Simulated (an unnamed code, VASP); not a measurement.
# Ba2CaMoO6 in two plane-wave programs, part 2 of 2

Wanted: the spread between two codes on one cell, functional and k mesh. The two relaxations start from unlike cells of this crystal (the structure described is the unnamed code's start), so only their ends are compared.

VASP 6.6.1 and the unnamed code.

So far: The starting structure; VASP: relaxation of cell and atoms, RPBE.

## (3) the unnamed code: relaxation of cell and atoms, RPBE

Level of this step: the unnamed code beside VASP: Kohn-Sham DFT, plane waves, RPBE (unnamed code).

The unnamed code runs on its default PAW (the set named soft_2) files.

Its own start cell and the same functional, mesh and smearing now go to the unnamed code, which takes its cutoff from its data sets.

The input, input.yaml:

```yaml
crystal:
  lattice:
    - [0.0, 4.1900565, 4.1900565]
    - [4.1900565, 0.0, 4.1900565]
    - [4.1900565, 4.1900565, 0.0]
  atoms:
    - { symbol: Ba, position: [0.25, 0.25, 0.25] }
    - { symbol: Ba, position: [0.75, 0.75, 0.75] }
    - { symbol: Ca, position: [0.0, 0.0, 0.0] }
    - { symbol: Mo, position: [0.5, 0.5, 0.5] }
    - { symbol: O, position: [0.72814, 0.27186, 0.27186] }
    - { symbol: O, position: [0.27186, 0.72814, 0.27186] }
    - { symbol: O, position: [0.27186, 0.72814, 0.72814] }
    - { symbol: O, position: [0.72814, 0.27186, 0.72814] }
    - { symbol: O, position: [0.27186, 0.27186, 0.72814] }
    - { symbol: O, position: [0.72814, 0.72814, 0.27186] }
kpoints:
  mp_grid: { grid: [6, 6, 6] }
hamiltonian:
  xc: rpbe
scf:
  occupations: { method: gaussian, width: 0.02 }
output:
  forces: true
  stress: true
  eigenvalues: true
relax:
  adjacent_minimum: "off"
  f_tol: 0.005
  max_steps: 60
  cell: { stress_tol: 0.03 }
```

The run is started by

```console
dft run input.yaml --threads 8 --pin off --max-ram 16384MiB --backend cpu --events-out ev --progress --plain --runs-dir out
```

Numbers of over 12 decimals in the logs are rounded to 6 here.

What it wrote:

```text
Engine: dft, aarch64-unknown-linux-gnu
Pseudopotentials: kind: paw
Pseudopotential: Ba, paw, valence charge 10, recommended cutoff 420 eV (normal), Ba.paw
Pseudopotential: Ca, paw, valence charge 10, recommended cutoff 420 eV (normal), Ca.paw
Pseudopotential: Mo, paw, valence charge 14, recommended cutoff 420 eV (normal), Mo.paw
Pseudopotential: O, paw, valence charge 6, recommended cutoff 420 eV (normal), O.paw
Functional definition: RPBE
  parameter kappa = 0.804
  parameter beta = 0.066725
  exchange = rpbe_x(kappa = kappa, mu = beta*pi^2/3)
  correlation = pbe_c(beta = beta)
Crystal: 10 atoms, lattice volume = 147.126 Å³
Basis set: ecut = 420 eV, 2891 PW (Γ), exchange–correlation on 80×80×80 points (8 copies of the dense FFT grid, shifted against one another)
Bands: 50, of which v1, the nominal top of the filled ones, is band 40 counted from 1 (39 counted from 0)
Symmetry: 48 space group operations
Space group: Fm-3m (ITA 225), of the structure as read, at distance tolerance 5.3e-5 Å
k-points: 16 of 216
Non-local potential: Ba, projectors of the file, l = 0: 3, l = 1: 2, l = 2: 2, l = 3: 2
Non-local potential: Ca, projectors of the file, l = 0: 3, l = 1: 2, l = 2: 2
Non-local potential: Mo, projectors of the file, l = 0: 3, l = 1: 2, l = 2: 2, l = 3: 1
Non-local potential: O, projectors of the file, l = 0: 2, l = 1: 2, l = 2: 1
PAW form: soft (Blöchl's): semilocal exchange-correlation on the pseudo side does not see the compensation charge
PAW frozen core: Ba, regenerated for the run's functional, and the local potential with it (the file was generated under x = pbe(κ = 0.804, μ = 0.219515), c = pbe(β = 0.066725))
PAW frozen core: Ca, regenerated for the run's functional, and the local potential with it (the file was generated under x = pbe(κ = 0.804, μ = 0.219515), c = pbe(β = 0.066725))
PAW frozen core: Mo, regenerated for the run's functional, and the local potential with it (the file was generated under x = pbe(κ = 0.804, μ = 0.219515), c = pbe(β = 0.066725))
PAW frozen core: O, regenerated for the run's functional, and the local potential with it (the file was generated under x = pbe(κ = 0.804, μ = 0.219515), c = pbe(β = 0.066725))
PAW one-centre angular grid: Ba, 194 points (default); XC on 64 Gauss nodes
PAW one-centre angular grid: Ca, 110 points (default); XC on 64 Gauss nodes
PAW one-centre angular grid: Mo, 590 points (default); XC on 64 Gauss nodes
PAW one-centre angular grid: O, 110 points (default); XC on 64 Gauss nodes
Initial density: superposition of atomic densities (neutral atoms: chi_scale 0, normalization atom), corrected by the library's trained network
Initial wavefunctions: pseudopotential atomic-orbital guess
Functional: x = rpbe, c = pbe(β = 0.066725)
SCF iter   1: F=—  HF=-22129.218272 eV  |F-HF|=—  |Δ(HF+E_count)|=         —  Δρ=3.14e-3  dr2=1.46e-2  ethr=1.77e-3  ⟨swp⟩=8.7  Hψ=3617  notcnv=0  defer=1
preconditioner: auto → Resta (q_TF=auto, 2.465 Å⁻¹)  ε∞=4.2  [insulator: Δε(μ)=2.260 eV  Ē_g=14.260 eV  σ=0.020 eV  W_gap=1.00  n_scr=26 (ndim 8)  ℏωp=25.6 eV  f_vac=0.000  D(μ)=0.00/eV (n_scr^D=0)  ε∞_Penn≈4.2]
SCF iter   2: F=—  HF=-22129.220897 eV  |F-HF|=—  |Δ(HF+E_count)|=   2.63e-3  Δρ=1.58e-3  dr2=2.29e-3  ethr=1.82e-5  ⟨swp⟩=2.1  Hψ=1647  notcnv=0  defer=72
SCF iter   3: F=—  HF=-22129.221817 eV  |F-HF|=—  |Δ(HF+E_count)|=   9.19e-4  Δρ=6.11e-4  dr2=6.31e-4  ethr=2.86e-6  ⟨swp⟩=1.7  Hψ=1005  notcnv=0  defer=72
SCF iter   4: F=—  HF=-22129.221961 eV  |F-HF|=—  |Δ(HF+E_count)|=   1.44e-4  Δρ=1.61e-4  dr2=4.20e-5  ethr=7.89e-7  ⟨swp⟩=2.5  Hψ=1195  notcnv=0  defer=72
SCF iter   5: F=—  HF=-22129.222052 eV  |F-HF|=—  |Δ(HF+E_count)|=   9.19e-5  Δρ=3.74e-5  dr2=2.03e-6  ethr=5.25e-8  ⟨swp⟩=2.0  Hψ=1318  notcnv=0  defer=72
SCF iter   6: F=-22129.222058 eV  HF=-22129.222058 eV  |F-HF|=8.05e-8  |Δ(HF+E_count)|=   5.74e-6  Δρ=6.78e-6  dr2=7.36e-8  ethr=1.25e-10  ⟨swp⟩=10.9  Hψ=4550  notcnv=0
SCF 1 converged in 6 iterations: F = -22129.222058 eV  dr2 = 7.36e-8
  greatest PAW one-centre occupation: 0.998 electrons in one spin orbital (limit 2), on the Mo atom at site 3 (counted from 0), in its partial waves of l = 0
relax step   1: F+E_penalty+E_count = -22129.22205829 eV  Δ(F+E_penalty+E_count) = +0.000e0 eV  max|allowed force component| = 5.802e-1 eV/Å  Δτ_max = 0.0000 Å  P = +7.723 GPa  Ω = 147.126 Å³  (6 SCF iters, dr2 threshold 1.00e-7 eV, accepted)
[...]
relax step   7: F+E_penalty+E_count = -22129.41545423 eV  Δ(F+E_penalty+E_count) = +6.797e-4 eV  max|allowed force component| = 7.654e-5 eV/Å  Δτ_max = 0.0010 Å  P = +0.018 GPa  Ω = 155.822 Å³  energy of the carried Pulay correction = -1.181e-3 eV  (6 SCF iters, dr2 threshold 2.61e-7 eV, accepted)
[...]
relax step   8: F+E_penalty+E_count = -22129.41655447 eV  Δ(F+E_penalty+E_count) = -1.100e-3 eV  max|allowed force component| = 9.095e-5 eV/Å  Δτ_max = 0.0000 Å  P = +0.023 GPa  Ω = 155.822 Å³  stress off target by 2.32e-2 GPa  SCF on the basis re-selected at this cell (its energy is not comparable with the rows above)  (9 SCF iters)
basis re-selected at this cell: Δ(F+E_penalty+E_count) = -1.100e-3 eV, ΔP = +0.005 GPa vs the last step (what re-selecting the basis moved, of the pressure what is left beyond the Pulay correction that the steps carried, after the strain that the cell walked since its last selection, with what the two solves' SCF thresholds leave and, on support functions, any second-order correction that the steps lacked; it is no m [...]
SCF converged after 9 iterations
Free energy (F): -22129.416554 eV
Harris-Foulkes:  -22129.416554 eV  (|F-HF|=0.00e0)
Internal energy: -22129.416554 eV  (E = F + TS)
E sigma→0 (E₀):  -22129.416554 eV
Fermi energy:    9.685570 eV
--- Per-component energies (eV) ---
  E_band       = -331.147635
  E_kinetic    = 2106.072442
  E_local      = -4826.552554  (includes V_loc(G=0)·N_el)
  E_nonlocal   = 592.638844
  E_hartree    = 1761.116767
  E_xc         = -1107.901394
  E_vxc        = -1242.980506  (∫ρ·V_xc dr)
  E_paw        = -15492.244371  (= ΣΔE_a)
  E_vpaw       = -482.573614  (= ΣTr[D̂ρ^β])
  E_aug_tail   = 0.014218  (compensation charges beyond the density's cutoff)
  E_ewald      = -5162.192881
  E_core_change = -0.367627  (= ΣΔE_core)
  E_smearing   = -0.000000  (= −TS)
  E_closure    = 0.000000  (closes the sum)
  Σ components = -22129.416554   (vs F -22129.416554, Δ=0.00e0)
--- Forces (eV/Å), atoms counted from 1 ---
  atom   1  Ba     0.00000000    -0.00000000    -0.00000000
  atom   2  Ba    -0.00000000     0.00000000     0.00000000
  atom   3  Ca    -0.00000000    -0.00000000     0.00000000
  atom   4  Mo     0.00000000    -0.00000000     0.00000000
  atom   5  O      0.00009095     0.00000000    -0.00000000
  atom   6  O     -0.00000000     0.00009095    -0.00000000
  atom   7  O     -0.00009095     0.00000000     0.00000000
  atom   8  O      0.00000000    -0.00009095     0.00000000
  atom   9  O     -0.00000000    -0.00000000     0.00009095
  atom  10  O      0.00000000     0.00000000    -0.00009095
  max |Σ_I F_I| component: 5.07e-18 eV/Å
--- Stress (GPa, compression-positive) ---
        0.023214       0.000000      -0.000000
       -0.000000       0.023214       0.000000
       -0.000000      -0.000000       0.023214
  P = ⅓ Tr σ = 0.0232 GPa (0.232 kbar)
--- Band table (eV; the first three rows and the last of 16) ---
  k-point 0: bands = [... 36 lower, 8.2798, 8.6310, 8.6310, 8.6310, 11.0731, 11.0731, 11.0731, 13.2976, ... 6 higher]
  k-point 1: bands = [... 36 lower, 8.1686, 8.5319, 8.5319, 8.5772, 11.1204, 11.1781, 11.1781, 13.5828, ... 6 higher]
  k-point 2: bands = [... 36 lower, 7.9758, 8.3201, 8.3201, 8.4478, 11.2393, 11.3482, 11.3482, 14.2801, ... 6 higher]
  k-point 15: bands = [... 36 lower, 7.8193, 7.9054, 8.0767, 8.4595, 11.0201, 11.5017, 11.7209, 14.5625, ... 6 higher]
--- Relaxed structure (6 steps of the walk, 6 accepted, 2 SCFs on fresh bases) ---
  F+E_penalty+E_count = -22129.41655447 eV   max|allowed force component| = 9.095e-5 eV/Å   (the final SCF, on the basis selected at the relaxed cell)
  cell:  # Å, volume = 155.8217 Å³
    - [0, 4.271031, 4.271031]
    - [4.271031, 0, 4.271031]
    - [4.271031, 4.271031, 0]
  atoms:
    - { symbol: Ba, position: [0.25, 0.25, 0.25] }
    - { symbol: Ba, position: [0.750000, 0.750000, 0.750000] }
    - { symbol: Ca, position: [-2.846315771002282e-19, 2.6393109876566564e-19, 0] }
    - { symbol: Mo, position: [0.5, 0.5, 0.5] }
    - { symbol: O, position: [0.727772, 0.272228, 0.272228] }
    - { symbol: O, position: [0.272228, 0.727772, 0.272228] }
    - { symbol: O, position: [0.272228, 0.727772, 0.727772] }
    - { symbol: O, position: [0.727772, 0.272228, 0.727772] }
    - { symbol: O, position: [0.272228, 0.272228, 0.727772] }
    - { symbol: O, position: [0.727772, 0.727772, 0.272228] }
```

Run time: 21 s. Hardware: 8 threads of Arm Neoverse N1, shared host; peak memory 0.83 GiB.

## (4) Differences

Known differences besides the potentials themselves: the cutoff is 420 eV in the unnamed code and 600 eV in VASP; the unnamed code makes its cores anew for this functional, VASP keeps those of its PBE data sets; the unnamed code adds a Pulay correction to the stress that steers its cell, VASP none. Total energies have different zeros and are not compared.

Compared:

```csv
quantity,unnamed code,VASP,difference
volume (Å³),155.82,157.00,-0.75 %
"edge a after relaxation, in the typed setting (Å)",6.040,6.055,-0.25 %
```

## (5) Summary of results

- difference in volume (relaxation of cell and atoms, RPBE): -0.75 %

The difference in volume is -0.75 % (relaxation of cell and atoms, RPBE), within the 1.2 % picked in this series as the mark of a large difference, as far as the stopping tolerances let one tell. 1 further pair of this series is not shown here. How closely two codes agree says nothing of how well the functional describes the real material.

[Lines on the potential files, build, host, timing and source positions are cut from VASP's logs without a mark.]

[Logs are printed without paths, hosts, clocks, repeated set-up lines and the standing remarks that a program may print on its own settings, such as how far it seeks lower states.]

[Hosts, paths, dates, database ids (printed as entryN), source tags and the programs' standing remarks are cut or masked in the printed files.]

[VASP runs that did not converge can be left out without a line of their own.]
